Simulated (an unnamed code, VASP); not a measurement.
# Cross-check of SiS2 between VASP and the unnamed code

One calculation is typed for both programs; each brings its own data sets. How far apart do they land? Of the first pair: The structure shown is the start of the unnamed-code relaxation below; VASP solves that cell, so the two are compared at the walk's first step.

Program: the unnamed code. Level of theory: plane waves, with VASP 6.6.1 beside it; PBE. Results are calculated unless marked as measured.

## (1) Set-up

The cell holds 3 atoms: 2 S and 1 Si. Its edges and angles: a = 3.402 Å, b = 3.402 Å, c = 29.282 Å, α = 90.0°, β = 90.0°, γ = 90.0°. Vacuum lies along c. The height across the vacuum is the one that the program set for its solve, not the one typed.

Coordinates:

```cif
data_structure
_symmetry_space_group_name_H-M 'P 1'
_symmetry_Int_Tables_number 1
_cell_length_a 3.4018
_cell_length_b 3.4018
_cell_length_c 29.2820
_cell_angle_alpha 90.000
_cell_angle_beta 90.000
_cell_angle_gamma 90.000
_cell_volume 338.85
loop_
_atom_site_label
_atom_site_type_symbol
_atom_site_fract_x
_atom_site_fract_y
_atom_site_fract_z
_atom_site_occupancy
S1 S 0.00000 0.00000 0.36799 1
S2 S 0.50000 0.50000 0.27438 1
Si3 Si 0.00000 0.50000 0.32119 1
```

## (2) the unnamed code: relaxation, PBE

The unnamed code runs on its default PAW (the set named soft_2) files.

The two programs are compared at the cell with which this relaxation starts, whose forces are those of its first step.

File input.yaml:

```yaml
crystal:
  lattice:
    - [3.40175097, 0.0, 0.0]
    - [0.0, 3.40175097, 0.0]
    - [0.0, 0.0, 18.80997154]
  atoms:
    - { symbol: S, position: [0.0, 0.0, 0.57286028] }
    - { symbol: S, position: [0.5, 0.5, 0.42713972] }
    - { symbol: Si, position: [0.0, 0.5, 0.5] }
  periodic: [true, true, false]
kpoints:
  mp_grid: { grid: [8, 8, 1] }
scf:
  occupations: { method: fermi_dirac, width: 0.05 }
hamiltonian:
  xc: pbe
  pseudopotentials: { kind: paw }
output:
  forces: true
  stress: true
relax:
  f_tol: 0.02
  max_steps: 50
  cell: {}
```

The run is started by

```console
dft run input.yaml --threads 4 --pin off --max-ram 8192MiB --backend cpu --events-out ev --progress --plain --runs-dir out
```

Numbers of over 12 decimals in the logs are rounded to 6 here.

Output:

```text
Warning: crystal.periodic: the lattice vector that does not repeat stood 0.000° off the slab's normal, 18.810 Å along it as the deck builds it. The run solves the slab on a vector along the normal, 29.282 Å long, with every atom where it was (on the deck's vector they left 16.07 Å outside them, and the widest stretch free of ions among them is 1.37 Å). A fractional position that the run reports is one of the run's ce [...]
crystal.periodic: the lattice vector that does not repeat stood 0.000° off the slab's normal, 18.810 Å along it as the deck builds it. The run solves the slab on a vector along the normal, 29.282 Å long, with every atom where it was (on the deck's vector they left 16.07 Å outside them, and the widest stretch free of ions among them is 1.37 Å). A fractional position that the run reports is one of the run's cell, which [...]
Engine: dft, x86_64-unknown-linux-gnu
Pseudopotentials: kind: paw
Pseudopotential: S, paw, valence charge 6, recommended cutoff 420 eV (normal), S.paw
Pseudopotential: Si, paw, valence charge 4, recommended cutoff 420 eV (normal), Si.paw
Functional definition: PBE
  parameter kappa = 0.804
  parameter beta = 0.066725
  exchange = pbe_x(kappa = kappa, mu = beta*pi^2/3)
  correlation = pbe_c(beta = beta)
Crystal: 3 atoms, lattice volume = 338.849 Å³
Basis set: ecut = 420 eV, 6613 PW (Γ), exchange–correlation on 48×48×400 points (8 copies of the dense FFT grid, shifted against one another)
Bands: 12, of which v1, the nominal top of the filled ones, is band 8 counted from 1 (7 counted from 0)
Symmetry: 8 space group operations
Space group: P-4m2 (ITA 115), of the structure as read, at distance tolerance 7.0e-5 Å
k-points: 15 of 64
Non-local potential: S, projectors of the file, l = 0: 2, l = 1: 2, l = 2: 2
Non-local potential: Si, projectors of the file, l = 0: 2, l = 1: 2, l = 2: 2
PAW form: soft (Blöchl's): semilocal exchange-correlation on the pseudo side does not see the compensation charge
PAW one-centre angular grid: S, 110 points (default); XC on 64 Gauss nodes
PAW one-centre angular grid: Si, 110 points (default); XC on 64 Gauss nodes
Initial density: superposition of atomic densities (neutral atoms: chi_scale 0, normalization atom), corrected by the library's trained network
Initial wavefunctions: pseudopotential atomic-orbital guess
Functional: x = pbe(κ = 0.804, μ = 0.219515), c = pbe(β = 0.066725)
SCF iter   1: F=—  HF=-2441.668904 eV  |F-HF|=—  |Δ(HF+E_count)|=         —  Δρ=9.61e-4  dr2=4.56e-3  ethr=1.77e-3  ⟨swp⟩=12.3  Hψ=2028  notcnv=0
preconditioner: auto → none  [insulator: Δε(μ)=1.683 eV  Ē_g=10.186 eV  σ=0.050 eV  W_gap=1.00  n_scr=14 (ndim 8)  ℏωp=8.1 eV  f_vac=0.769  D(μ)=0.00/eV (n_scr^D=0)  ε∞_Penn≈1.6]
SCF iter   2: F=—  HF=-2441.667685 eV  |F-HF|=—  |Δ(HF+E_count)|=   1.22e-3  Δρ=4.98e-4  dr2=1.41e-3  ethr=2.85e-5  ⟨swp⟩=3.5  Hψ=569  notcnv=0
[...]
relax step   1: F+E_penalty+E_count = -2441.66822802 eV  Δ(F+E_penalty+E_count) = +0.000e0 eV  max|allowed force component| = 3.235e-1 eV/Å  Δτ_max = 0.0000 Å  P = -0.842 N/m  Ω = 338.849 Å³  fix = [c, alpha, beta]  reactions: c +0.000 N/m  (6 SCF iters, dr2 threshold 1.00e-7 eV, accepted)
[...]
relax step   2: F+E_penalty+E_count = -2441.67580301 eV  Δ(F+E_penalty+E_count) = -7.575e-3 eV  max|allowed force component| = 4.292e-2 eV/Å  Δτ_max = 0.0183 Å  P = -0.426 N/m  Ω = 338.220 Å³  energy of the carried Pulay correction = +6.816e-6 eV  fix = [c, alpha, beta]  reactions: c -0.000 N/m  (5 SCF iters, dr2 threshold 3.00e-7 eV, accepted)
[...]
relax step   3: F+E_penalty+E_count = -2441.67705634 eV  Δ(F+E_penalty+E_count) = -1.253e-3 eV  max|allowed force component| = 5.647e-3 eV/Å  Δτ_max = 0.0001 Å  P = -0.066 N/m  Ω = 335.902 Å³  energy of the carried Pulay correction = +3.206e-5 eV  fix = [c, alpha, beta]  reactions: c -0.000 N/m  (5 SCF iters, dr2 threshold 2.80e-7 eV, accepted)
[...]
relax step   4: F+E_penalty+E_count = -2441.67710841 eV  Δ(F+E_penalty+E_count) = -5.206e-5 eV  max|allowed force component| = 3.295e-4 eV/Å  Δτ_max = 0.0011 Å  P = +0.001 N/m  Ω = 335.338 Å³  energy of the carried Pulay correction = +3.823e-5 eV  fix = [c, alpha, beta]  reactions: c +0.000 N/m  (5 SCF iters, dr2 threshold 6.80e-9 eV, accepted)
[...]
relax step   5: F+E_penalty+E_count = -2441.67707306 eV  Δ(F+E_penalty+E_count) = +3.535e-5 eV  max|allowed force component| = 3.461e-4 eV/Å  Δτ_max = 0.0000 Å  P = +0.001 N/m  Ω = 335.338 Å³  fix = [c, alpha, beta]  reactions: c +0.000 N/m  stress off target by 6.17e-4 N/m on what of the cell is left free  SCF on the basis re-selected at this cell (its energy is not comparable with the rows above)  (6 SCF iters)
basis re-selected at this cell: Δ(F+E_penalty+E_count) = +3.535e-5 eV, ΔP = -0.001 N/m vs the last step (what re-selecting the basis moved, of the pressure what is left beyond the Pulay correction that the steps carried, after the strain that the cell walked since its last selection, with what the two solves' SCF thresholds leave and, on support functions, any second-order correction that the steps lacked; it is no m [...]
SCF converged after 6 iterations
Free energy (F): -2441.677073 eV
Harris-Foulkes:  -2441.677073 eV  (|F-HF|=9.09e-12)
Internal energy: -2441.677073 eV  (E = F + TS)
E sigma→0 (E₀):  -2441.677073 eV
Fermi energy:    -4.741378 eV
--- Per-component energies (eV) ---
  E_band       = -186.058650
  E_kinetic    = 255.596742
  E_local      = -12087.438288  (includes V_loc(G=0)·N_el)
  E_nonlocal   = 81.573072
  E_hartree    = 5899.151501
  E_xc         = -249.506611
  E_vxc        = -221.711200  (∫ρ·V_xc dr)
  E_paw        = -1713.315158  (= ΣΔE_a)
  E_vpaw       = -12.381983  (= ΣTr[D̂ρ^β])
  E_aug_tail   = 0.000009  (compensation charges beyond the density's cutoff)
  E_ewald      = 5372.261660
  E_smearing   = -0.000000  (= −TS)
  E_closure    = -0.000000  (closes the sum)
  Σ components = -2441.677073   (vs F -2441.677073, Δ=0.00e0)
--- Forces (eV/Å), atoms counted from 1 ---
  atom   1  S      0.00000000     0.00000000     0.00034615
  atom   2  S      0.00000000     0.00000000    -0.00034615
  atom   3  Si     0.00000000     0.00000000     0.00000000
  max |Σ_I F_I| component: 0.00e0 eV/Å
--- 2D stress c σ (N/m, compression-positive) ---
        0.000617       0.000000      -0.000000
        0.000000       0.000617       0.000000
       -0.000000       0.000000       0.000000
  P = ½ c Tr σ = 0.0006 N/m
--- Relaxed structure (4 steps of the walk, 4 accepted, 1 SCFs on fresh bases) ---
  F+E_penalty+E_count = -2441.67707306 eV   max|allowed force component| = 3.461e-4 eV/Å   (the final SCF, on the basis selected at the relaxed cell)
  cell:  # Å, volume = 335.3383 Å³
    - [3.384085, 0, 0]
    - [0, 3.384085, 0.0]
    - [0, 0.0, 29.281999]
  atoms:
    - { symbol: S, position: [0, 0, 0.367400] }
    - { symbol: S, position: [0.5, 0.5, 0.274973] }
    - { symbol: Si, position: [0, 0.5, 0.321187] }
```

It took 7.6 s on 4 threads of Intel Xeon Platinum 8259CL at 2.50GHz (Skylake/Cascade Lake), shared host; peak memory 0.57 GiB.

Reading the cycles: dr2 is the Hartree energy of the density residual (eV), the measure of convergence; HF is the Harris–Foulkes estimate of the energy, which meets the free energy F at convergence.

## (3) VASP: single point, PBE, start cell, pair 1

The same cell, functional, mesh and smearing now go to VASP, with its own data sets.

Lines of VASP's logs that name or quote its potential files are left out.

File INCAR:

```
SYSTEM = SiS2
PREC = Accurate
ENCUT = 400
EDIFF = 1E-06
NELM = 120
ISMEAR = -1
SIGMA = 0.05
LREAL = .FALSE.
ALGO = Normal
GGA = PE
NBANDS = 14
LORBIT = 11
LWAVE = .FALSE.
LCHARG = .FALSE.
ISIF = 2
LDIPOL = .TRUE.
IDIPOL = 3
DIPOL = 0.5 0.5 0.321
LVHAR = .TRUE.
LASPH = .TRUE.
GGA_COMPAT = .FALSE.
EFERMI = MIDGAP
NELMDL = -8
KPAR = 2
```

File POSCAR:

```
SiS2
1.0
    3.4017510000      0.0000000000      0.0000000000
    0.0000000000      3.4017510000      0.0000000000
    0.0000000000      0.0000000000     29.2819990000
S Si
2 1
Direct
    0.0000000000      0.0000000000      0.3679901089
    0.4999998530      0.4999998530      0.2743831116
    0.0000000000      0.4999998530      0.3211866102
```

File KPOINTS:

```
Automatic mesh
0
Gamma
8 8 1
0 0 0
```

Potentials, in the order of the species: S and Si (PBE family, release 64).

The run is started by

```console
mpirun -np 2 vasp_std
```

Output:

```text
[banner, memory and clock lines left out]
running    2 mpi-ranks, on    1 nodes
 distrk:  each k-point on    1 cores,    2 groups
 distr:  one band on    1 cores,    1 groups

 POSCAR found type information on POSCAR S Si
 POSCAR found :  2 types and       3 ions
 LDA part: xc-table for (Slater+PW92), standard interpolation
 POSCAR, INCAR and KPOINTS ok, starting setup
 FFT: planning ... GRIDC
 FFT: planning ... GRID_SOFT
 FFT: planning ... GRID
 WAVECAR not read
 entering main loop
       N       E                     dE             d eps       ncg     rms          rms(c)
DAV:   1     0.113496703308E+03    0.11350E+03   -0.40857E+03   420   0.621E+02
DAV:   2    -0.562106473552E+00   -0.11406E+03   -0.10442E+03   780   0.133E+02
DAV:   3    -0.153817843098E+02   -0.14820E+02   -0.14596E+02   546   0.615E+01
DAV:   4    -0.158270221765E+02   -0.44524E+00   -0.44393E+00   560   0.129E+01
DAV:   5    -0.158410006270E+02   -0.13978E-01   -0.13976E-01   626   0.229E+00
DAV:   6    -0.158413526898E+02   -0.35206E-03   -0.35204E-03   568   0.366E-01
DAV:   7    -0.158413700961E+02   -0.17406E-04   -0.17406E-04   642   0.691E-02
DAV:   8    -0.158413707365E+02   -0.64036E-06   -0.64036E-06   492   0.114E-02    0.112E+01
DAV:   9    -0.154649949451E+02    0.37638E+00   -0.53855E-01   558   0.395E+00    0.725E+00
DAV:  10    -0.154249389529E+02    0.40056E-01   -0.43474E-01   570   0.353E+00    0.101E+00
DAV:  11    -0.154105806063E+02    0.14358E-01   -0.64888E-02   534   0.155E+00    0.940E-01
DAV:  12    -0.154105082378E+02    0.72369E-04   -0.42145E-03   588   0.428E-01    0.197E-01
DAV:  13    -0.154104512858E+02    0.56952E-04   -0.50133E-04   510   0.158E-01    0.284E-01
DAV:  14    -0.154103238743E+02    0.12741E-03   -0.39368E-04   564   0.120E-01    0.425E-02
[...]
DAV:  19    -0.154107830638E+02   -0.48069E-04   -0.12107E-05   528   0.144E-02    0.138E-02
DAV:  20    -0.154108038806E+02   -0.20817E-04   -0.11715E-06   476   0.596E-03    0.369E-03
DAV:  21    -0.154108253925E+02   -0.21512E-04   -0.63752E-07   400   0.465E-03    0.496E-03
DAV:  22    -0.154108393827E+02   -0.13990E-04   -0.34493E-07   432   0.256E-03    0.306E-03
DAV:  23    -0.154108446157E+02   -0.52329E-05   -0.21646E-07   432   0.269E-03    0.193E-03
DAV:  24    -0.154108479778E+02   -0.33622E-05   -0.10303E-07   402   0.169E-03    0.199E-03
DAV:  25    -0.154108497000E+02   -0.17221E-05   -0.49228E-08   438   0.119E-03    0.746E-04
DAV:  26    -0.154108503753E+02   -0.67537E-06   -0.17222E-08   426   0.709E-04
   1 F= -.15410850E+02 E0= -.15410850E+02  d E =-.292293E-08
```

(Part 1 of 2 ends here.)

[Lines on the potential files, build, host, timing and source positions are cut from VASP's logs without a mark.]

[Logs are printed without paths, hosts, clocks, repeated set-up lines and the standing remarks that a program may print on its own settings, such as how far it seeks lower states.]

[Hosts, paths, dates, database ids (printed as entryN), source tags and the programs' standing remarks are cut or masked in the printed files.]

[VASP runs that did not converge can be left out without a line of their own.]
